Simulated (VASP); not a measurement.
# Lu2Ga3Cu (P3m1) in VASP: single point with PBEsol

Aim: the single point of Lu2Ga3Cu with PBEsol.

Everything below comes from runs of VASP 6.6.1. Logs are shortened: lines on timing, memory, paths and dates and some standing lists are left out, and cuts for length are marked.

## Step 1: The cell of the first run

It takes space group P3m1 (No. 156, trigonal). The conventional cell has a = 4.296 Å, b = 4.296 Å, c = 7.003 Å, α = 90.00°, β = 90.00°, γ = 120.00°. Cu (site symmetry 3m) has 4 Ga at 2.52 to 2.86 Å and 6 Lu at 2.82 to 3.15 Å within 3.3 Å. Within 3.3 Å of Ga (site symmetry 3m) lie 3 Cu at 2.52 Å and 6 Lu at 2.90 to 3.05 Å and 1 Ga at 3.00 Å. Ga (site symmetry 3m) has 4 Ga at 2.58 to 3.00 Å and 6 Lu at 2.90 to 3.33 Å within 3.4 Å. Ga (site symmetry 3m) has 3 Ga at 2.58 Å and 1 Cu at 2.86 Å and 6 Lu at 2.91 to 3.32 Å within 3.4 Å. Lu (site symmetry 3m) has 3 Cu at 2.82 Å and 9 Ga at 2.91 to 3.33 Å and 2 Lu at 3.28 to 3.72 Å within 3.8 Å. Lu (site symmetry 3m) has 9 Ga at 2.90 to 3.32 Å and 3 Cu at 3.15 Å and 2 Lu at 3.28 to 3.72 Å within 3.8 Å.

## Step 2: Single point, PBEsol

INCAR

```
SYSTEM = Lu2Ga3Cu
  PREC = Accurate
  ENCUT = 520
  EDIFF = 1E-6
  ISMEAR = 0
  SIGMA = 0.1
  LREAL = .FALSE.
  LASPH = .TRUE.
  NELM = 100
  ALGO = Fast
  ISIF = 2
  LWAVE = .FALSE.
  LCHARG = .TRUE.
  GGA = PS
  LELF = .TRUE.
  LVHAR = .TRUE.
  NBANDS = 59
```

KPOINTS

```
regular mesh
0
G
  6 6 4
  0 0 0
```

POSCAR

```
Lu2Ga3Cu
1.0
    4.2962103000      0.0000000000      0.0000000000
   -2.1481051500      3.7206272600      0.0000000000
    0.0000000000      0.0000000000      7.0031569700
Cu Ga Lu
1 3 2
Direct
    0.3333333333      0.6666666667      0.5387148000
    0.0000000000      0.0000000000      0.4756946200
    0.0000000000      0.0000000000      0.0467330700
    0.3333333333      0.6666666667      0.9471488900
    0.6666666667      0.3333333333      0.7301758900
    0.6666666667      0.3333333333      0.2615347300
```

Potentials or basis: VASP PAW PBE potentials, release 64 (Cu, Ga_d, Lu).

Run with:

```
$ cat potpaw_PBE.64/Cu/POTCAR potpaw_PBE.64/Ga_d/POTCAR potpaw_PBE.64/Lu/POTCAR > POTCAR
$ mpirun -np 1 vasp_std > vasp.out
```

OUTCAR:

```text
SYSTEM = Lu2Ga3Cu
   PREC = Accurate
   ENCUT = 520
   EDIFF = 1E-6
   ISMEAR = 0
   LREAL = .FALSE.
   LASPH = .TRUE.
   NELM = 100
   ISIF = 2
   GGA = PS

 ion  position               nearest neighbor table
   1  0.333  0.667  0.539-   2 2.52   2 2.52   2 2.52   5 2.82   5 2.82   5 2.82   6 3.15   6 3.15
                             6 3.15
   2  0.000  0.000  0.476-   1 2.52   1 2.52   1 2.52   6 2.90   6 2.90   6 2.90   5 3.05   5 3.05
                             5 3.05
   3  0.000  0.000  0.047-   4 2.58   4 2.58   4 2.58   6 2.90   6 2.90   6 2.90   5 3.33   5 3.33
                             5 3.33
   4  0.333  0.667  0.947-   3 2.58   3 2.58   3 2.58   5 2.91   5 2.91   5 2.91   6 3.32   6 3.32
                             6 3.32
   5  0.667  0.333  0.730-   1 2.82   1 2.82   1 2.82   4 2.91   4 2.91   4 2.91   2 3.05   2 3.05
                             2 3.05   6 3.28   3 3.33   3 3.33   3 3.33   6 3.72
   6  0.667  0.333  0.262-   2 2.90   2 2.90   2 2.90   3 2.90   3 2.90   3 2.90   1 3.15   1 3.15
                             1 3.15   5 3.28   4 3.32   4 3.32   4 3.32   5 3.72

  LATTYP: Found a hexagonal cell.
 ALAT       =     4.2962103000
 C/A-ratio  =     1.6300777851

  Lattice vectors:

 A1 = (   4.2962103000,   0.0000000000,   0.0000000000)
 A2 = (  -2.1481051500,   3.7206272600,   0.0000000000)
 A3 = (   0.0000000000,   0.0000000000,   7.0031569700)

Analysis of symmetry for initial positions (statically):
=====================================================================
 Subroutine PRICEL returns:
 Original cell was already a primitive cell.

 Routine SETGRP: Setting up the symmetry group for a
 hexagonal supercell.

 Subroutine GETGRP returns: Found  6 space group operations
 (whereof  6 operations were pure point group operations)
 out of a pool of 24 trial point group operations.

The static configuration has the point symmetry C_3v.

Analysis of symmetry for dynamics (positions and initial velocities):
=====================================================================
 Subroutine PRICEL returns:
 Original cell was already a primitive cell.

 Routine SETGRP: Setting up the symmetry group for a
 hexagonal supercell.

 Subroutine GETGRP returns: Found  6 space group operations
 (whereof  6 operations were pure point group operations)
 out of a pool of 24 trial point group operations.

The dynamic configuration has the point symmetry C_3v.

 Subroutine INISYM returns: Found  6 space group operations
 (whereof  6 operations are pure point group operations),
 and found     1 'primitive' translations

----------------------------------------------------------------------------------------

                                     Primitive cell

  volume of cell :     111.9426

  direct lattice vectors                    reciprocal lattice vectors
     4.296210300  0.000000000  0.000000000     0.232763280  0.134385942  0.000000000
    -2.148105150  3.720627260  0.000000000     0.000000000  0.268771884  0.000000000
     0.000000000  0.000000000  7.003156970     0.000000000  0.000000000  0.142792744

  length of vectors
     4.296210300  4.296210300  7.003156970     0.268771884  0.268771884  0.142792744

  position of ions in fractional coordinates (direct lattice)
     0.333333333  0.666666667  0.538714800
     0.000000000  0.000000000  0.475694620
     0.000000000  0.000000000  0.046733070
     0.333333333  0.666666667  0.947148890
     0.666666667  0.333333333  0.730175890
     0.666666667  0.333333333  0.261534730

  ion indices of the primitive-cell ions
   primitive index   ion index
                 1           1
                 2           2
                 3           3
                 4           4
                 5           5
                 6           6

----------------------------------------------------------------------------------------

 KPOINTS: regular mesh

Automatic generation of k-mesh.
 Grid dimensions read from file:
 generate k-points for:    6    6    4

 Generating k-lattice:

  Cartesian coordinates                     Fractional coordinates (reciprocal lattice)
     0.038793880  0.022397657  0.000000000     0.166666667  0.000000000  0.000000000
     0.000000000  0.044795314  0.000000000     0.000000000  0.166666667  0.000000000
     0.000000000  0.000000000  0.035698186     0.000000000  0.000000000  0.250000000

  Length of vectors
     0.044795314  0.044795314  0.035698186

  Shift w.r.t. Gamma in fractional coordinates (k-lattice)
     0.000000000  0.000000000  0.000000000

 Subroutine IBZKPT returns following result:
 ===========================================

 Found     24 irreducible k-points:

 Following reciprocal coordinates:
            Coordinates               Weight
  0.000000  0.000000  0.000000      1.000000
  0.166667  0.000000  0.000000      6.000000
  0.333333 -0.000000  0.000000      6.000000
  0.500000 -0.000000  0.000000      3.000000
  0.166667  0.166667  0.000000      6.000000
  0.333333  0.166667  0.000000     12.000000
[... 16 lines left out ...]
  0.333333  0.166667  0.500000     12.000000
  0.333333  0.333333  0.500000      2.000000
   k-points           NKPTS =     24   k-points in BZ     NKDIM =     24   number of bands    NBANDS=     59
   number of dos      NEDOS =    301   number of ions     NIONS =      6
   total plane-waves  NPLWV =  55296
   dimension x,y,z NGX =    32 NGY =   32 NGZ =   54
   dimension x,y,z NGXF=    64 NGYF=   64 NGZF=  108
   ions per type =               1   3   2
   NGX,Y,Z   is equivalent  to a cutoff of  12.38, 12.38, 12.82 a.u.
   NGXF,Y,Z  is equivalent  to a cutoff of  24.77, 24.77, 25.64 a.u.
 SYSTEM =  Lu2Ga3Cu
   PREC   = accura    normal or accurate (medium, high low for compatibility)
   ISTART =      0    job   : 0-new  1-cont  2-samecut
   ICHARG =      2    charge: 1-file 2-atom 10-const
   ISPIN  =      1    spin polarized calculation?
   LNONCOLLINEAR =      F non collinear calculations
   LSORBIT =      F    spin-orbit coupling
   LASPH  =      T    aspherical Exc in radial PAW
   ENCUT  =  520.0 eV  38.22 Ry    6.18 a.u.   7.99  7.99 13.02*2*pi/ulx,y,z
   NELM   =    100;   NELMIN=  2; NELMDL= -5     # of ELM steps
   EDIFF  = 0.1E-05   stopping-criterion for ELM
   LREAL  =      F    real-space projection
   EDIFFG = 0.1E-04   stopping-criterion for IOM
   NSW    =      0    number of steps for IOM
   IBRION =     -1    ionic relax: 0-MD 1-quasi-New 2-CG
   NFREE  =      0    steps in history (QN), initial steepest desc. (CG)
   ISIF   =      2    stress and relaxation
   ISYM   =      2    0-nonsym 1-usesym 2-fastsym
   POTIM  = 0.5000    time-step for ionic-motion
   TEBEG  =    0.0;   TEEND  =   0.0 temperature during run
   PSTRESS=    0.0 pullay stress
   NELECT =     100.0000    total number of electrons
   NUPDOWN=      -1.0000    fix difference up-down
   EMIN   =  10.00;   EMAX   =-10.00  energy-range for DOS
   EFERMI =   0.00;   METHOD = LEGACY
   ISMEAR =     0;   SIGMA  =   0.10  broadening in eV -4-tet -1-fermi 0-gaus
   EFERMI_NEDOS =   21; number of points for ismear=-14 and -15
   IALGO  =     68    algorithm
   IMIX   =      4    mixing-type and parameters
     AMIX     =   0.40;   BMIX     =  1.00
     AMIX_MAG =   1.60;   BMIX_MAG =  1.00
  volume/ion in A,a.u.               =      18.66       125.90
  Fermi-wavevector in a.u.,A,eV,Ry     =   1.576678  2.979489 33.822902  2.485913
  Thomas-Fermi vector in A             =   2.677475
   LORBIT       =      0    0 simple, 1 ext, 2 COOP (PROOUT), +10 PAW based schemes
   GGA     = PS    functional components
   LHFCALC =     F    Hartree Fock is set to
   AEXX    =    0.0000 exact exchange contribution
   IVDW    =     0    specifies the selected vdW correction
   LEPSILON=     F    determine dielectric tensor
   LRPA    =     F    only Hartree local field effects (RPA)
 non-spin polarized calculation
 RMM-DIIS sequential band-by-band and
 Gauss-broadening in eV      SIGMA  =   0.10
  energy-cutoff  :      520.00
  volume of cell :      111.94
 maximum number of plane-waves:      3042
   NGX = 15   NGY = 15   NGZ = 27

 number of electron     100.0000000 magnetization

 number of electron      99.9999974 magnetization

 Free energy of the ion-electron system (eV)
  ---------------------------------------------------
  ext. energy  EPLUGINS =         0.00000000
  ---------------------------------------------------
  free energy    TOTEN  =       -27.76960072 eV

  energy without entropy =      -27.75958156  energy(sigma->0) =      -27.76459114

 E-fermi :   4.6864     XC(G=0): -11.7485

 val. band max:        4.6522624619   @ k =   0.1667   0.0000   0.2500
 cond. band min:       4.7208460292   @ k =   0.3333  -0.0000   0.0000
 fundamental gap:      0.0685835673
 Fermi energy:         4.6864079513

 k-point     1 :       0.0000    0.0000    0.0000
  band No.  band energies     occupation
      1     -51.3953      2.00000
      2     -51.2825      2.00000
      3     -22.1929      2.00000
      4     -22.0785      2.00000
      5     -22.0785      2.00000
      6     -21.9636      2.00000
[... 51 lines left out ...]
     58       9.0160      0.00000
     59       9.0878      0.00000

 k-point     2 :       0.1667    0.0000    0.0000
  band No.  band energies     occupation
      1     -51.3951      2.00000
      2     -51.2823      2.00000
      3     -22.1900      2.00000
      4     -22.0907      2.00000
      5     -22.0814      2.00000
      6     -21.9753      2.00000
[... 51 lines left out ...]
     58       8.6799      0.00000
     59       9.2140      0.00000

 k-point     3 :       0.3333   -0.0000    0.0000
  band No.  band energies     occupation
      1     -51.3947      2.00000
      2     -51.2819      2.00000
      3     -22.1844      2.00000
      4     -22.1150      2.00000
      5     -22.0871      2.00000
      6     -21.9985      2.00000
[... 1238 lines left out ...]
      5     -22.0943      2.00000
      6     -22.0068      2.00000
[... 51 lines left out ...]
     58       8.7122      0.00000
     59       9.6673      0.00000

 k-point    24 :       0.3333    0.3333    0.5000
  band No.  band energies     occupation
      1     -51.3943      2.00000
      2     -51.2817      2.00000
      3     -22.1186      2.00000
      4     -22.1123      2.00000
      5     -22.1077      2.00000
      6     -21.9997      2.00000
[... 51 lines left out ...]
     58       9.7111      0.00000
     59      10.2773      0.00000

------------------------ aborting loop because EDIFF is reached ----------------------------------------

  FORCE on cell =-STRESS in cart. coord.  units (eV):
  Direction    XX          YY          ZZ          XY          YZ          ZX
  --------------------------------------------------------------------------------------
  -------------------------------------------------------------------------------------
  Total       -1.2550505     -1.2550505     -2.2459556     -0.0000000      0.0000000     -0.0000000
  in kB      -17.9628905    -17.9628905    -32.1452049     -0.0000000      0.0000000     -0.0000000
  external PRESSURE =     -22.6903286 kB  Pullay stress =       0.0000000 kB

 VOLUME and BASIS-vectors are now :
 -----------------------------------------------------------------------------
  energy-cutoff  :      520.00
  volume of cell :      111.94
      direct lattice vectors                 reciprocal lattice vectors
     4.296210300  0.000000000  0.000000000     0.232763280  0.134385942  0.000000000
    -2.148105150  3.720627260  0.000000000     0.000000000  0.268771884  0.000000000
     0.000000000  0.000000000  7.003156970     0.000000000  0.000000000  0.142792744

 POSITION                                       TOTAL-FORCE (eV/Angst)
 -----------------------------------------------------------------------------------
     -0.00000      2.48042      3.77270         0.000000      0.000000     -0.076017
      0.00000      0.00000      3.33136        -0.000000      0.000000      0.114520
      0.00000      0.00000      0.32728         0.000000     -0.000000     -0.079129
     -0.00000      2.48042      6.63303         0.000000      0.000000      0.046719
      2.14811      1.24021      5.11354        -0.000000      0.000000      0.005965
      2.14811      1.24021      1.83157         0.000000     -0.000000     -0.012058
 -----------------------------------------------------------------------------------
    total drift:                               -0.000004      0.000000     -0.001547

  FREE ENERGIE OF THE ION-ELECTRON SYSTEM (eV)
  ---------------------------------------------------
  free  energy   TOTEN  =       -27.7696007178 eV

  energy  without entropy=      -27.7595815617  energy(sigma->0) =      -27.76459114
```

Run time: 7.1 min. Hardware: 1 thread of Intel Xeon Platinum 8488C (Sapphire Rapids), shared host; peak memory 0.34 GiB.

What came out:

* Free energy: -27.7696 eV
* Pressure: -2.3 GPa
* Largest force: 0.115 eV/Å
* Band gap on the k mesh: zero (bands 50 and 51 overlap by 1.13 eV)

Forces in eV/Å, atoms in the order of the input:
```
Cu   0.000  0.000 -0.076
Ga   0.000  0.000  0.115
Ga   0.000  0.000 -0.079
Ga   0.000  0.000  0.047
Lu   0.000  0.000  0.006
Lu   0.000  0.000 -0.012
```

Stress tensor (GPa, compression positive):
```
-1.80  0.00  0.00
 0.00 -1.80  0.00
 0.00  0.00 -3.21
```

Caveat: the PAW data sets were made with another functional, which shifts forces and pressure a little; spin-orbit coupling is left out, which moves the levels of the heavy elements.
